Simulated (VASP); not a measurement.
# YbSi2 (P6/mmm) in VASP: notebook

The runs below take YbSi2 through single point, with r2SCAN.

Everything below comes from runs of VASP 6.6.1. Logs are shortened: lines on timing, memory, paths and dates and some standing lists are left out, and cuts for length are marked.

### Step 1. The cell of the first run

Symmetry: P6/mmm, No. 191, hexagonal system. Conventional cell: a = 3.771 Å, b = 3.771 Å, c = 4.098 Å, α = 90.00°, β = 90.00°, γ = 120.00°. Yb (site symmetry 6/mmm) has 12 Si at 2.99 Å and 6 Yb at 3.77 Å within 3.9 Å. Si (site symmetry -6m2) has 3 Si at 2.18 Å and 6 Yb at 2.99 Å within 3.0 Å.

### Step 2. Single point, r2SCAN

POSCAR reads:

```
YbSi2
1.0
    3.7710000000      0.0000000000      0.0000000000
   -1.8855000000      3.2657818000      0.0000000000
    0.0000000000      0.0000000000      4.0980000000
Yb Si
1 2
Direct
    0.0000000000      0.0000000000      0.0000000000
    0.3333333338      0.6666666677      0.5000000000
    0.6666666662      0.3333333323      0.5000000000
```

INCAR.step1 reads:

```
PREC = Accurate ; ENCUT = 520
ISMEAR = -1 ; SIGMA = 0.1
LREAL = False ; LASPH = True
NELM = 80 ; NBANDS = 23
GGA = PE ; ALGO = Normal
EDIFF = 1E-4 ; LWAVE = True
LCHARG = False
```

INCAR.step2 reads:

```
PREC = Accurate ; ENCUT = 520
EDIFF = 1E-7 ; ISMEAR = -1
SIGMA = 0.1 ; LREAL = False
LASPH = True ; NELM = 80
ALGO = Normal ; ISIF = 2
LWAVE = False ; LCHARG = True
METAGGA = R2SCAN ; LMIXTAU = True
LELF = True ; LVHAR = True
NBANDS = 23 ; ISTART = 1
```

KPOINTS reads:

```
regular mesh
0
Gamma
  2 2 2
```

Potentials or basis: VASP PAW PBE potentials, release 64 (Yb, Si).

Command:

```
$ cat potpaw_PBE.64/Yb/POTCAR potpaw_PBE.64/Si/POTCAR > POTCAR
$ cp INCAR.step1 INCAR
$ mpirun -np 1 vasp_std > vasp.out
$ cp INCAR.step2 INCAR
$ mpirun -np 1 vasp_std > vasp.out
```

OUTCAR:

```text
PREC = Accurate
   ENCUT = 520
   EDIFF = 1E-7
   ISMEAR = -1
   LREAL = False
   LASPH = True
   NELM = 80
   ISIF = 2
   METAGGA = R2SCAN
   ISTART = 1

 ion  position               nearest neighbor table
   1  0.000  0.000  0.000-   2 2.99   3 2.99   2 2.99   3 2.99   3 2.99   3 2.99   2 2.99   2 2.99
                             3 2.99   3 2.99   2 2.99   2 2.99
   2  0.333  0.667  0.500-   3 2.18   3 2.18   3 2.18   1 2.99   1 2.99   1 2.99   1 2.99   1 2.99
                             1 2.99
   3  0.667  0.333  0.500-   2 2.18   2 2.18   2 2.18   1 2.99   1 2.99   1 2.99   1 2.99   1 2.99
                             1 2.99

  LATTYP: Found a hexagonal cell.
 ALAT       =     3.7710000000
 C/A-ratio  =     1.0867143994

  Lattice vectors:

 A1 = (   3.7710000000,   0.0000000000,   0.0000000000)
 A2 = (  -1.8855000000,   3.2657818000,   0.0000000000)
 A3 = (   0.0000000000,   0.0000000000,   4.0980000000)

Analysis of symmetry for initial positions (statically):
=====================================================================
 Subroutine PRICEL returns:
 Original cell was already a primitive cell.

 Routine SETGRP: Setting up the symmetry group for a
 hexagonal supercell.

 Subroutine GETGRP returns: Found 24 space group operations
 (whereof 24 operations were pure point group operations)
 out of a pool of 24 trial point group operations.

The static configuration has the point symmetry D_6h.

Analysis of symmetry for dynamics (positions and initial velocities):
=====================================================================
 Subroutine PRICEL returns:
 Original cell was already a primitive cell.

 Routine SETGRP: Setting up the symmetry group for a
 hexagonal supercell.

 Subroutine GETGRP returns: Found 24 space group operations
 (whereof 24 operations were pure point group operations)
 out of a pool of 24 trial point group operations.

The dynamic configuration has the point symmetry D_6h.

 Subroutine INISYM returns: Found 24 space group operations
 (whereof 24 operations are pure point group operations),
 and found     1 'primitive' translations

----------------------------------------------------------------------------------------

                                     Primitive cell

  volume of cell :      50.4679

  direct lattice vectors                    reciprocal lattice vectors
     3.771000000  0.000000000  0.000000000     0.265181649  0.153102697  0.000000000
    -1.885500000  3.265781800  0.000000000     0.000000000  0.306205393  0.000000000
     0.000000000  0.000000000  4.098000000     0.000000000  0.000000000  0.244021474

  length of vectors
     3.771000000  3.771000002  4.098000000     0.306205393  0.306205393  0.244021474

  position of ions in fractional coordinates (direct lattice)
     0.000000000  0.000000000  0.000000000
     0.333333334  0.666666668  0.500000000
     0.666666666  0.333333332  0.500000000

  ion indices of the primitive-cell ions
   primitive index   ion index
                 1           1
                 2           2
                 3           3

----------------------------------------------------------------------------------------

 KPOINTS: regular mesh

Automatic generation of k-mesh.
 Grid dimensions read from file:
 generate k-points for:    2    2    2

 Generating k-lattice:

  Cartesian coordinates                     Fractional coordinates (reciprocal lattice)
     0.132590825  0.076551348  0.000000000     0.500000000  0.000000000  0.000000000
     0.000000000  0.153102697  0.000000000     0.000000000  0.500000000  0.000000000
     0.000000000  0.000000000  0.122010737     0.000000000  0.000000000  0.500000000

  Length of vectors
     0.153102697  0.153102697  0.122010737

  Shift w.r.t. Gamma in fractional coordinates (k-lattice)
     0.000000000  0.000000000  0.000000000

 Subroutine IBZKPT returns following result:
 ===========================================

 Found      4 irreducible k-points:

 Following reciprocal coordinates:
            Coordinates               Weight
  0.000000  0.000000  0.000000      1.000000
  0.500000  0.000000  0.000000      3.000000
  0.000000  0.000000  0.500000      1.000000
  0.500000  0.000000  0.500000      3.000000
   k-points           NKPTS =      4   k-points in BZ     NKDIM =      4   number of bands    NBANDS=     23
   number of dos      NEDOS =    301   number of ions     NIONS =      3
   total plane-waves  NPLWV =  23520
   dimension x,y,z NGX =    28 NGY =   28 NGZ =   30
   dimension x,y,z NGXF=    56 NGYF=   56 NGZF=   60
   ions per type =               1   2
   NGX,Y,Z   is equivalent  to a cutoff of  12.34, 12.34, 12.17 a.u.
   NGXF,Y,Z  is equivalent  to a cutoff of  24.69, 24.69, 24.34 a.u.
 SYSTEM =  unknown system
   PREC   = accura    normal or accurate (medium, high low for compatibility)
   ISTART =      1    job   : 0-new  1-cont  2-samecut
   ICHARG =      0    charge: 1-file 2-atom 10-const
   ISPIN  =      1    spin polarized calculation?
   LNONCOLLINEAR =      F non collinear calculations
   LSORBIT =      F    spin-orbit coupling
   LASPH  =      T    aspherical Exc in radial PAW
   ENCUT  =  520.0 eV  38.22 Ry    6.18 a.u.   7.01  7.01  7.62*2*pi/ulx,y,z
   NELM   =     80;   NELMIN=  2; NELMDL=  0     # of ELM steps
   EDIFF  = 0.1E-06   stopping-criterion for ELM
   LREAL  =      F    real-space projection
   EDIFFG = 0.1E-05   stopping-criterion for IOM
   NSW    =      0    number of steps for IOM
   IBRION =     -1    ionic relax: 0-MD 1-quasi-New 2-CG
   NFREE  =      0    steps in history (QN), initial steepest desc. (CG)
   ISIF   =      2    stress and relaxation
   ISYM   =      2    0-nonsym 1-usesym 2-fastsym
   POTIM  = 0.5000    time-step for ionic-motion
   TEBEG  =    0.0;   TEEND  =   0.0 temperature during run
   PSTRESS=    0.0 pullay stress
   NELECT =      32.0000    total number of electrons
   NUPDOWN=      -1.0000    fix difference up-down
   EMIN   =  10.00;   EMAX   =-10.00  energy-range for DOS
   EFERMI =   0.00;   METHOD = LEGACY
   ISMEAR =    -1;   SIGMA  =   0.10  broadening in eV -4-tet -1-fermi 0-gaus
   EFERMI_NEDOS =   21; number of points for ismear=-14 and -15
   IALGO  =     38    algorithm
   IMIX   =      4    mixing-type and parameters
     AMIX     =   0.40;   BMIX     =  1.00
     AMIX_MAG =   1.60;   BMIX_MAG =  1.00
  volume/ion in A,a.u.               =      16.82       113.52
  Fermi-wavevector in a.u.,A,eV,Ry     =   1.406435  2.657776 26.913125  1.978059
  Thomas-Fermi vector in A             =   2.528795
   LORBIT       =      0    0 simple, 1 ext, 2 COOP (PROOUT), +10 PAW based schemes
   METAGGA = R2SCAN    functional components
   LHFCALC =     F    Hartree Fock is set to
   AEXX    =    0.0000 exact exchange contribution
   IVDW    =     0    specifies the selected vdW correction
   LEPSILON=     F    determine dielectric tensor
   LRPA    =     F    only Hartree local field effects (RPA)
 non-spin polarized calculation
  energy-cutoff  :      520.00
  volume of cell :       50.47
 maximum number of plane-waves:      1352
 NGX is ok and might be reduce to    28
   NGX = 13   NGY = 13   NGZ = 15

 number of electron      31.9999986 magnetization

 Free energy of the ion-electron system (eV)
  ---------------------------------------------------
  ext. energy  EPLUGINS =         0.00000000
  ---------------------------------------------------
  free energy    TOTEN  =       -54.31233319 eV

  energy without entropy =      -54.25618897  energy(sigma->0) =      -54.28426108

 E-fermi :   7.0298     XC(G=0): -12.0876

 val. band max:        7.0040775147   @ k =   0.0000   0.0000   0.5000
 cond. band min:       7.7127328121   @ k =   0.5000   0.0000   0.5000
 fundamental gap:      0.7086552973
 Fermi energy:         7.0298457667

 k-point     1 :       0.0000    0.0000    0.0000
  band No.  band energies     occupation
      1     -46.0618      2.00000
      2     -17.8147      2.00000
      3     -17.6219      2.00000
      4     -17.6218      2.00000
      5      -6.5006      2.00000
      6       3.7855      2.00000
      7       4.0507      2.00000
      8       4.0507      2.00000
      9       5.6323      2.00000
     10       6.1620      1.99966
     11       6.1802      1.99959
     12       6.1802      1.99959
     13       6.3185      1.99837
     14       6.3185      1.99837
     15       6.4744      1.99229
     16       6.5579      1.98231
     17       8.5482      0.00000
     18       9.1015      0.00000
     19       9.1015      0.00000
     20      11.6050      0.00000
     21      11.6051      0.00000
     22      12.3779      0.00000
     23      12.3781      0.00000

 k-point     2 :       0.5000    0.0000    0.0000
  band No.  band energies     occupation
      1     -46.0520      2.00000
      2     -17.8956      2.00000
      3     -17.7656      2.00000
      4     -17.6826      2.00000
      5      -3.4162      2.00000
      6      -2.4000      2.00000
      7       2.9623      2.00000
      8       4.0609      2.00000
      9       5.0174      2.00000
     10       6.0613      1.99988
     11       6.2696      1.99900
     12       6.3379      1.99802
     13       6.3885      1.99673
     14       6.4371      1.99468
     15       6.4771      1.99208
     16       6.4960      1.99044
     17       8.2027      0.00002
     18       9.7259      0.00000
     19      10.3237      0.00000
     20      10.7210      0.00000
     21      12.9946      0.00000
     22      13.5637      0.00000
     23      16.6403      0.00000

 k-point     3 :       0.0000    0.0000    0.5000
  band No.  band energies     occupation
      1     -46.0600      2.00000
      2     -17.9551      2.00000
      3     -17.6123      2.00000
      4     -17.6122      2.00000
      5      -5.4263      2.00000
      6       0.1173      2.00000
      7       4.5255      2.00000
      8       4.5255      2.00000
      9       6.3010      1.99863
     10       6.3246      1.99827
     11       6.3434      1.99791
     12       6.3434      1.99791
     13       6.4747      1.99227
     14       6.6150      1.96892
     15       6.6150      1.96891
     16       7.0041      1.12818
     17       7.0041      1.12813
     18       9.1055      0.00000
     19       9.1056      0.00000
     20       9.4348      0.00000
     21      10.9863      0.00000
     22      11.5953      0.00000
     23      14.1320      0.00000

 k-point     4 :       0.5000    0.0000    0.5000
  band No.  band energies     occupation
      1     -46.0504      2.00000
      2     -17.8670      2.00000
      3     -17.8657      2.00000
      4     -17.6704      2.00000
      5      -3.6915      2.00000
      6      -1.3865      2.00000
      7       2.4725      2.00000
      8       3.6962      2.00000
      9       3.7341      2.00000
     10       6.0954      1.99983
     11       6.3043      1.99859
     12       6.3319      1.99814
     13       6.3733      1.99719
     14       6.3771      1.99708
     15       6.4186      1.99558
     16       6.4920      1.99081
     17       7.7127      0.00216
     18      11.0802      0.00000
     19      12.3894      0.00000
     20      13.3473      0.00000
     21      13.4149      0.00000
     22      13.7393      0.00000
     23      14.1213      0.00000

------------------------ aborting loop because EDIFF is reached ----------------------------------------

  FORCE on cell =-STRESS in cart. coord.  units (eV):
  Direction    XX          YY          ZZ          XY          YZ          ZX
  --------------------------------------------------------------------------------------
  -------------------------------------------------------------------------------------
  Total        7.0408922      7.0408923     -1.4734105      0.0000000      0.0000000     -0.0000000
  in kB      223.5232118    223.5232122    -46.7755285      0.0000000      0.0000000     -0.0000000
  external PRESSURE =     133.4236318 kB  Pullay stress =       0.0000000 kB

 VOLUME and BASIS-vectors are now :
 -----------------------------------------------------------------------------
  energy-cutoff  :      520.00
  volume of cell :       50.47
      direct lattice vectors                 reciprocal lattice vectors
     3.771000000  0.000000000  0.000000000     0.265181649  0.153102697  0.000000000
    -1.885500000  3.265781800  0.000000000     0.000000000  0.306205393  0.000000000
     0.000000000  0.000000000  4.098000000     0.000000000  0.000000000  0.244021474

 POSITION                                       TOTAL-FORCE (eV/Angst)
 -----------------------------------------------------------------------------------
      0.00000      0.00000      0.00000        -0.000000      0.000000     -0.000000
     -0.00000      2.17719      2.04900        -0.000000      0.000000     -0.000000
      1.88550      1.08859      2.04900         0.000000     -0.000000      0.000000
 -----------------------------------------------------------------------------------
    total drift:                               -0.000000     -0.000000     -0.000000

  FREE ENERGIE OF THE ION-ELECTRON SYSTEM (eV)
  ---------------------------------------------------
  free  energy   TOTEN  =       -54.3123331890 eV

  energy  without entropy=      -54.2561889656  energy(sigma->0) =      -54.28426108
```

It took 57 s on 1 thread of Intel Xeon Platinum 8259CL at 2.50GHz (Skylake/Cascade Lake), shared host; peak memory 0.17 GiB.

Results:

```
Free energy            : -54.3123 eV
Pressure               : 13.3 GPa
Band gap on the k mesh : zero (filled and empty bands touch)
```

Levels at points of the mesh, in eV from the Fermi level:
```
           k point  band 14  band 15  band 16  band 17  band 18  band 19
(0.00, 0.00, 0.00)    -0.71    -0.56    -0.47     1.52     2.07     2.07
(0.50, 0.00, 0.00)    -0.59    -0.55    -0.53     1.17     2.70     3.29
(0.00, 0.00, 0.50)    -0.41    -0.41    -0.03    -0.03     2.08     2.08
(0.50, 0.00, 0.50)    -0.65    -0.61    -0.54     0.68     4.05     5.36
```

Caveat: the k points lie up to 0.96 Å⁻¹ apart, too coarse for converged energies, forces and pressures; the PAW data sets were made with another functional, which shifts forces and pressure a little; spin-orbit coupling is left out, which moves the levels of the heavy elements.

[end of part 1 of 2]

The gap in the log of VASP goes by the Fermi energy; the results here count the filled bands.